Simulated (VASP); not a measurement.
# WF3 (Pm-3m) in VASP: notebook

Runs on WF3. Level: PBEsol. Tasks: single point.

All numbers are computed with VASP 6.6.1; they aren't measurements. Logs are shortened: lines on timing, memory, paths and dates and some standing lists are left out, and cuts for length are marked.

## (1) The cell of the first run

Symmetry: Pm-3m, No. 221, cubic system. Conventional cell: a = 3.985 Å, b = 3.985 Å, c = 3.985 Å, α = 90.00°, β = 90.00°, γ = 90.00°. W (site symmetry m-3m) is surrounded by 6 F at 1.99 Å. Around F (site symmetry 4/mmm) lie 2 W at 1.99 Å.

## (2) Single point, PBEsol (Ta replaced by W, lengths x 0.986, strained and moved within the space group)

Input file INCAR:

```
SYSTEM = WF3
ALGO = Normal ; EDIFF = 1E-7
ENCUT = 520 ; GGA = PS
ISIF = 2 ; ISMEAR = 0
LASPH = .TRUE. ; LCHARG = .FALSE.
LREAL = .FALSE. ; LWAVE = .FALSE.
NBANDS = 26 ; NELM = 60
PREC = Accurate ; SIGMA = 0.1
```

Input file KPOINTS:

```
k-points
0
G
  4 4 4
  0 0 0
```

Input file POSCAR:

```
WF3
1.0
    3.9850597376      0.0000000000      0.0000000000
    0.0000000000      3.9850597376      0.0000000000
    0.0000000000      0.0000000000      3.9850597376
W F
1 3
Direct
    0.0000000000      0.0000000000      0.0000000000
    0.5000000000      0.0000000000      0.0000000000
    0.0000000000      0.5000000000      0.0000000000
    0.0000000000      0.0000000000      0.5000000000
```

Potentials or basis: VASP PAW PBE potentials, release 64 (W_sv, F).

Run with:

```
$ cat potpaw_PBE.64/W_sv/POTCAR potpaw_PBE.64/F/POTCAR > POTCAR
$ mpirun -np 1 vasp_std > vasp.out
```

OUTCAR:

```text
SYSTEM = WF3
   EDIFF = 1E-7
   ENCUT = 520
   GGA = PS
   ISIF = 2
   ISMEAR = 0
   LASPH = .TRUE.
   LREAL = .FALSE.
   NELM = 60
   PREC = Accurate

 ion  position               nearest neighbor table
   1  0.000  0.000  0.000-   2 1.99   3 1.99   4 1.99   4 1.99   3 1.99   2 1.99
   2  0.500  0.000  0.000-   1 1.99   1 1.99
   3  0.000  0.500  0.000-   1 1.99   1 1.99
   4  0.000  0.000  0.500-   1 1.99   1 1.99

  LATTYP: Found a simple cubic cell.
 ALAT       =     3.9850597376

  Lattice vectors:

 A1 = (   3.9850597376,   0.0000000000,   0.0000000000)
 A2 = (   0.0000000000,   3.9850597376,   0.0000000000)
 A3 = (   0.0000000000,   0.0000000000,   3.9850597376)

Analysis of symmetry for initial positions (statically):
=====================================================================
 Subroutine PRICEL returns:
 Original cell was already a primitive cell.

 Routine SETGRP: Setting up the symmetry group for a
 simple cubic supercell.

 Subroutine GETGRP returns: Found 48 space group operations
 (whereof 48 operations were pure point group operations)
 out of a pool of 48 trial point group operations.

The static configuration has the point symmetry O_h .

Analysis of symmetry for dynamics (positions and initial velocities):
=====================================================================
 Subroutine PRICEL returns:
 Original cell was already a primitive cell.

 Routine SETGRP: Setting up the symmetry group for a
 simple cubic supercell.

 Subroutine GETGRP returns: Found 48 space group operations
 (whereof 48 operations were pure point group operations)
 out of a pool of 48 trial point group operations.

The dynamic configuration has the point symmetry O_h .

 Subroutine INISYM returns: Found 48 space group operations
 (whereof 48 operations are pure point group operations),
 and found     1 'primitive' translations

----------------------------------------------------------------------------------------

                                     Primitive cell

  volume of cell :      63.2855

  direct lattice vectors                    reciprocal lattice vectors
     3.985059738  0.000000000  0.000000000     0.250937267  0.000000000  0.000000000
     0.000000000  3.985059738  0.000000000     0.000000000  0.250937267  0.000000000
     0.000000000  0.000000000  3.985059738     0.000000000  0.000000000  0.250937267

  length of vectors
     3.985059738  3.985059738  3.985059738     0.250937267  0.250937267  0.250937267

  position of ions in fractional coordinates (direct lattice)
     0.000000000  0.000000000  0.000000000
     0.500000000  0.000000000  0.000000000
     0.000000000  0.500000000  0.000000000
     0.000000000  0.000000000  0.500000000

  ion indices of the primitive-cell ions
   primitive index   ion index
                 1           1
                 2           2
                 3           3
                 4           4

----------------------------------------------------------------------------------------

 KPOINTS: k-points

Automatic generation of k-mesh.
 Grid dimensions read from file:
 generate k-points for:    4    4    4

 Generating k-lattice:

  Cartesian coordinates                     Fractional coordinates (reciprocal lattice)
     0.062734317  0.000000000  0.000000000     0.250000000  0.000000000  0.000000000
     0.000000000  0.062734317  0.000000000     0.000000000  0.250000000  0.000000000
     0.000000000  0.000000000  0.062734317     0.000000000  0.000000000  0.250000000

  Length of vectors
     0.062734317  0.062734317  0.062734317

  Shift w.r.t. Gamma in fractional coordinates (k-lattice)
     0.000000000  0.000000000  0.000000000

 Subroutine IBZKPT returns following result:
 ===========================================

 Found     10 irreducible k-points:

 Following reciprocal coordinates:
            Coordinates               Weight
  0.000000  0.000000  0.000000      1.000000
  0.250000  0.000000  0.000000      6.000000
  0.500000  0.000000  0.000000      3.000000
  0.250000  0.250000  0.000000     12.000000
  0.500000  0.250000  0.000000     12.000000
  0.500000  0.500000  0.000000      3.000000
  0.250000  0.250000  0.250000      8.000000
  0.500000  0.250000  0.250000     12.000000
  0.500000  0.500000  0.250000      6.000000
  0.500000  0.500000  0.500000      1.000000
   k-points           NKPTS =     10   k-points in BZ     NKDIM =     10   number of bands    NBANDS=     26
   number of dos      NEDOS =    301   number of ions     NIONS =      4
   total plane-waves  NPLWV =  27000
   dimension x,y,z NGX =    30 NGY =   30 NGZ =   30
   dimension x,y,z NGXF=    60 NGYF=   60 NGZF=   60
   ions per type =               1   3
   NGX,Y,Z   is equivalent  to a cutoff of  12.52, 12.52, 12.52 a.u.
   NGXF,Y,Z  is equivalent  to a cutoff of  25.03, 25.03, 25.03 a.u.
 SYSTEM =  WF3
   PREC   = accura    normal or accurate (medium, high low for compatibility)
   ISTART =      0    job   : 0-new  1-cont  2-samecut
   ICHARG =      2    charge: 1-file 2-atom 10-const
   ISPIN  =      1    spin polarized calculation?
   LNONCOLLINEAR =      F non collinear calculations
   LSORBIT =      F    spin-orbit coupling
   LASPH  =      T    aspherical Exc in radial PAW
   ENCUT  =  520.0 eV  38.22 Ry    6.18 a.u.   7.41  7.41  7.41*2*pi/ulx,y,z
   NELM   =     60;   NELMIN=  2; NELMDL= -5     # of ELM steps
   EDIFF  = 0.1E-06   stopping-criterion for ELM
   LREAL  =      F    real-space projection
   EDIFFG = 0.1E-05   stopping-criterion for IOM
   NSW    =      0    number of steps for IOM
   IBRION =     -1    ionic relax: 0-MD 1-quasi-New 2-CG
   NFREE  =      0    steps in history (QN), initial steepest desc. (CG)
   ISIF   =      2    stress and relaxation
   ISYM   =      2    0-nonsym 1-usesym 2-fastsym
   POTIM  = 0.5000    time-step for ionic-motion
   TEBEG  =    0.0;   TEEND  =   0.0 temperature during run
   PSTRESS=    0.0 pullay stress
   NELECT =      35.0000    total number of electrons
   NUPDOWN=      -1.0000    fix difference up-down
   EMIN   =  10.00;   EMAX   =-10.00  energy-range for DOS
   EFERMI =   0.00;   METHOD = LEGACY
   ISMEAR =     0;   SIGMA  =   0.10  broadening in eV -4-tet -1-fermi 0-gaus
   EFERMI_NEDOS =   21; number of points for ismear=-14 and -15
   IALGO  =     38    algorithm
   IMIX   =      4    mixing-type and parameters
     AMIX     =   0.40;   BMIX     =  1.00
     AMIX_MAG =   1.60;   BMIX_MAG =  1.00
  volume/ion in A,a.u.               =      15.82       106.77
  Fermi-wavevector in a.u.,A,eV,Ry     =   1.343784  2.539383 24.568780  1.805754
  Thomas-Fermi vector in A             =   2.471830
   LORBIT       =      0    0 simple, 1 ext, 2 COOP (PROOUT), +10 PAW based schemes
   GGA     = PS    functional components
   LHFCALC =     F    Hartree Fock is set to
   AEXX    =    0.0000 exact exchange contribution
   IVDW    =     0    specifies the selected vdW correction
   LEPSILON=     F    determine dielectric tensor
   LRPA    =     F    only Hartree local field effects (RPA)
 non-spin polarized calculation
 Gauss-broadening in eV      SIGMA  =   0.10
  energy-cutoff  :      520.00
  volume of cell :       63.29
 maximum number of plane-waves:      1743
 NGX is ok and might be reduce to    30
   NGX = 15   NGY = 15   NGZ = 15

 number of electron      34.9999958 magnetization

 Free energy of the ion-electron system (eV)
  ---------------------------------------------------
  ext. energy  EPLUGINS =         0.00000000
  ---------------------------------------------------
  free energy    TOTEN  =       -26.24141647 eV

  energy without entropy =      -26.19680605  energy(sigma->0) =      -26.21911126

 E-fermi :   4.2339     XC(G=0):  -8.9268

 val. band max:        4.2220672058   @ k =   0.5000   0.2500   0.2500
 cond. band min:       4.2918096127   @ k =   0.5000   0.0000   0.0000
 fundamental gap:      0.0697424069
 Fermi energy:         4.2339037180

 k-point     1 :       0.0000    0.0000    0.0000
  band No.  band energies     occupation
      1     -71.3926      2.00000
      2     -35.7690      2.00000
      3     -35.7690      2.00000
      4     -35.7690      2.00000
      5     -23.2686      2.00000
      6     -22.9192      2.00000
[... 18 lines left out ...]
     25      13.9467      0.00000
     26      14.3524      0.00000

 k-point     2 :       0.2500    0.0000    0.0000
  band No.  band energies     occupation
      1     -71.3922      2.00000
      2     -35.8307      2.00000
      3     -35.7677      2.00000
      4     -35.7677      2.00000
      5     -23.1784      2.00000
      6     -22.9158      2.00000
[... 18 lines left out ...]
     25      14.4260      0.00000
     26      14.6343      0.00000

 k-point     3 :       0.5000    0.0000    0.0000
  band No.  band energies     occupation
      1     -71.3919      2.00000
      2     -35.8910      2.00000
      3     -35.7665      2.00000
      4     -35.7665      2.00000
      5     -23.1467      2.00000
      6     -22.9124      2.00000
[... 18 lines left out ...]
     25      14.9877      0.00000
     26      15.5239      0.00000

 k-point     4 :       0.2500    0.2500    0.0000
  band No.  band energies     occupation
      1     -71.3920      2.00000
      2     -35.8296      2.00000
      3     -35.8292      2.00000
      4     -35.7665      2.00000
      5     -23.0734      2.00000
      6     -22.7013      2.00000
[... 18 lines left out ...]
     25      14.3649      0.00000
     26      14.7557      0.00000

 k-point     5 :       0.5000    0.2500    0.0000
  band No.  band energies     occupation
      1     -71.3917      2.00000
      2     -35.8896      2.00000
      3     -35.8281      2.00000
      4     -35.7653      2.00000
      5     -23.0467      2.00000
      6     -22.6608      2.00000
[... 18 lines left out ...]
     25      13.1378      0.00000
     26      15.3406      0.00000

 k-point     6 :       0.5000    0.5000    0.0000
  band No.  band energies     occupation
      1     -71.3914      2.00000
      2     -35.8883      2.00000
      3     -35.8883      2.00000
      4     -35.7641      2.00000
      5     -23.0245      2.00000
      6     -22.3085      2.00000
[... 18 lines left out ...]
     25      11.7818      0.00000
     26      14.6463      0.00000

 k-point     7 :       0.2500    0.2500    0.2500
  band No.  band energies     occupation
      1     -71.3917      2.00000
      2     -35.8284      2.00000
      3     -35.8280      2.00000
      4     -35.8280      2.00000
      5     -22.8037      2.00000
      6     -22.6189      2.00000
[... 18 lines left out ...]
     25      12.0884      0.00000
     26      14.4056      0.00000

 k-point     8 :       0.5000    0.2500    0.2500
  band No.  band energies     occupation
      1     -71.3914      2.00000
      2     -35.8883      2.00000
      3     -35.8270      2.00000
      4     -35.8267      2.00000
      5     -22.7393      2.00000
      6     -22.6161      2.00000
[... 18 lines left out ...]
     25      13.3734      0.00000
     26      13.7962      0.00000

 k-point     9 :       0.5000    0.5000    0.2500
  band No.  band energies     occupation
      1     -71.3911      2.00000
      2     -35.8870      2.00000
      3     -35.8870      2.00000
      4     -35.8256      2.00000
      5     -22.6747      2.00000
      6     -22.3054      2.00000
[... 18 lines left out ...]
     25      11.9089      0.00000
     26      13.7850      0.00000

 k-point    10 :       0.5000    0.5000    0.5000
  band No.  band energies     occupation
      1     -71.3908      2.00000
      2     -35.8857      2.00000
      3     -35.8857      2.00000
      4     -35.8857      2.00000
      5     -22.3029      2.00000
      6     -22.3029      2.00000
[... 18 lines left out ...]
     25      12.2750      0.00000
     26      13.3323      0.00000

------------------------ aborting loop because EDIFF is reached ----------------------------------------

  FORCE on cell =-STRESS in cart. coord.  units (eV):
  Direction    XX          YY          ZZ          XY          YZ          ZX
  --------------------------------------------------------------------------------------
  -------------------------------------------------------------------------------------
  Total        2.1859036      2.1859036      2.1859036      0.0000000      0.0000000      0.0000000
  in kB       55.3397362     55.3397362     55.3397362      0.0000000      0.0000000      0.0000000
  external PRESSURE =      55.3397362 kB  Pullay stress =       0.0000000 kB

 VOLUME and BASIS-vectors are now :
 -----------------------------------------------------------------------------
  energy-cutoff  :      520.00
  volume of cell :       63.29
      direct lattice vectors                 reciprocal lattice vectors
     3.985059738  0.000000000  0.000000000     0.250937267  0.000000000  0.000000000
     0.000000000  3.985059738  0.000000000     0.000000000  0.250937267  0.000000000
     0.000000000  0.000000000  3.985059738     0.000000000  0.000000000  0.250937267

 POSITION                                       TOTAL-FORCE (eV/Angst)
 -----------------------------------------------------------------------------------
      0.00000      0.00000      0.00000         0.000000      0.000000      0.000000
      1.99253      0.00000      0.00000         0.000000      0.000000      0.000000
      0.00000      1.99253      0.00000         0.000000      0.000000      0.000000
      0.00000      0.00000      1.99253         0.000000      0.000000      0.000000
 -----------------------------------------------------------------------------------
    total drift:                                0.000000      0.000000      0.000000

  FREE ENERGIE OF THE ION-ELECTRON SYSTEM (eV)
  ---------------------------------------------------
  free  energy   TOTEN  =       -26.2414164656 eV

  energy  without entropy=      -26.1968060470  energy(sigma->0) =      -26.21911126
```

Run time: 13 s. Hardware: 1 thread of AMD EPYC 7R13 (Zen 3), shared host; peak memory 0.14 GiB.

Results:

- Free energy: -26.2414 eV
- Pressure: 5.5 GPa
- Band gap on the k mesh: none (metal or under the smearing width)

Levels at points of the mesh, in eV from the Fermi level:
```
           k point  band 13  band 14  band 15  band 16  band 17  band 18  band 19  band 20  band 21  band 22
(0.00, 0.00, 0.00)    -7.87    -7.79    -7.79    -7.79    -1.40    -1.40    -1.40     0.58     1.53     1.53
(0.50, 0.00, 0.00)    -8.45    -7.91    -7.83    -7.83    -1.34     0.06     0.06     1.58     2.24     3.70
(0.50, 0.50, 0.00)    -8.56    -8.16    -8.16    -7.18     0.11     0.11     1.15     2.20     5.93     6.00
(0.50, 0.50, 0.50)    -9.79    -7.18    -7.18    -7.18     1.24     1.24     1.24     5.23     6.03     6.03
```

Caveat: the k mesh is coarse (spacing up to 0.39 Å⁻¹), so the values aren't converged; the PAW data sets were made with another functional, which shifts forces and pressure a little; an odd number of electrons without spin polarisation forces a metal; a magnetic or distorted state may lie lower. Spin-orbit coupling is left out, which matters for the levels of W.

(Continued in part 2 of 2.)
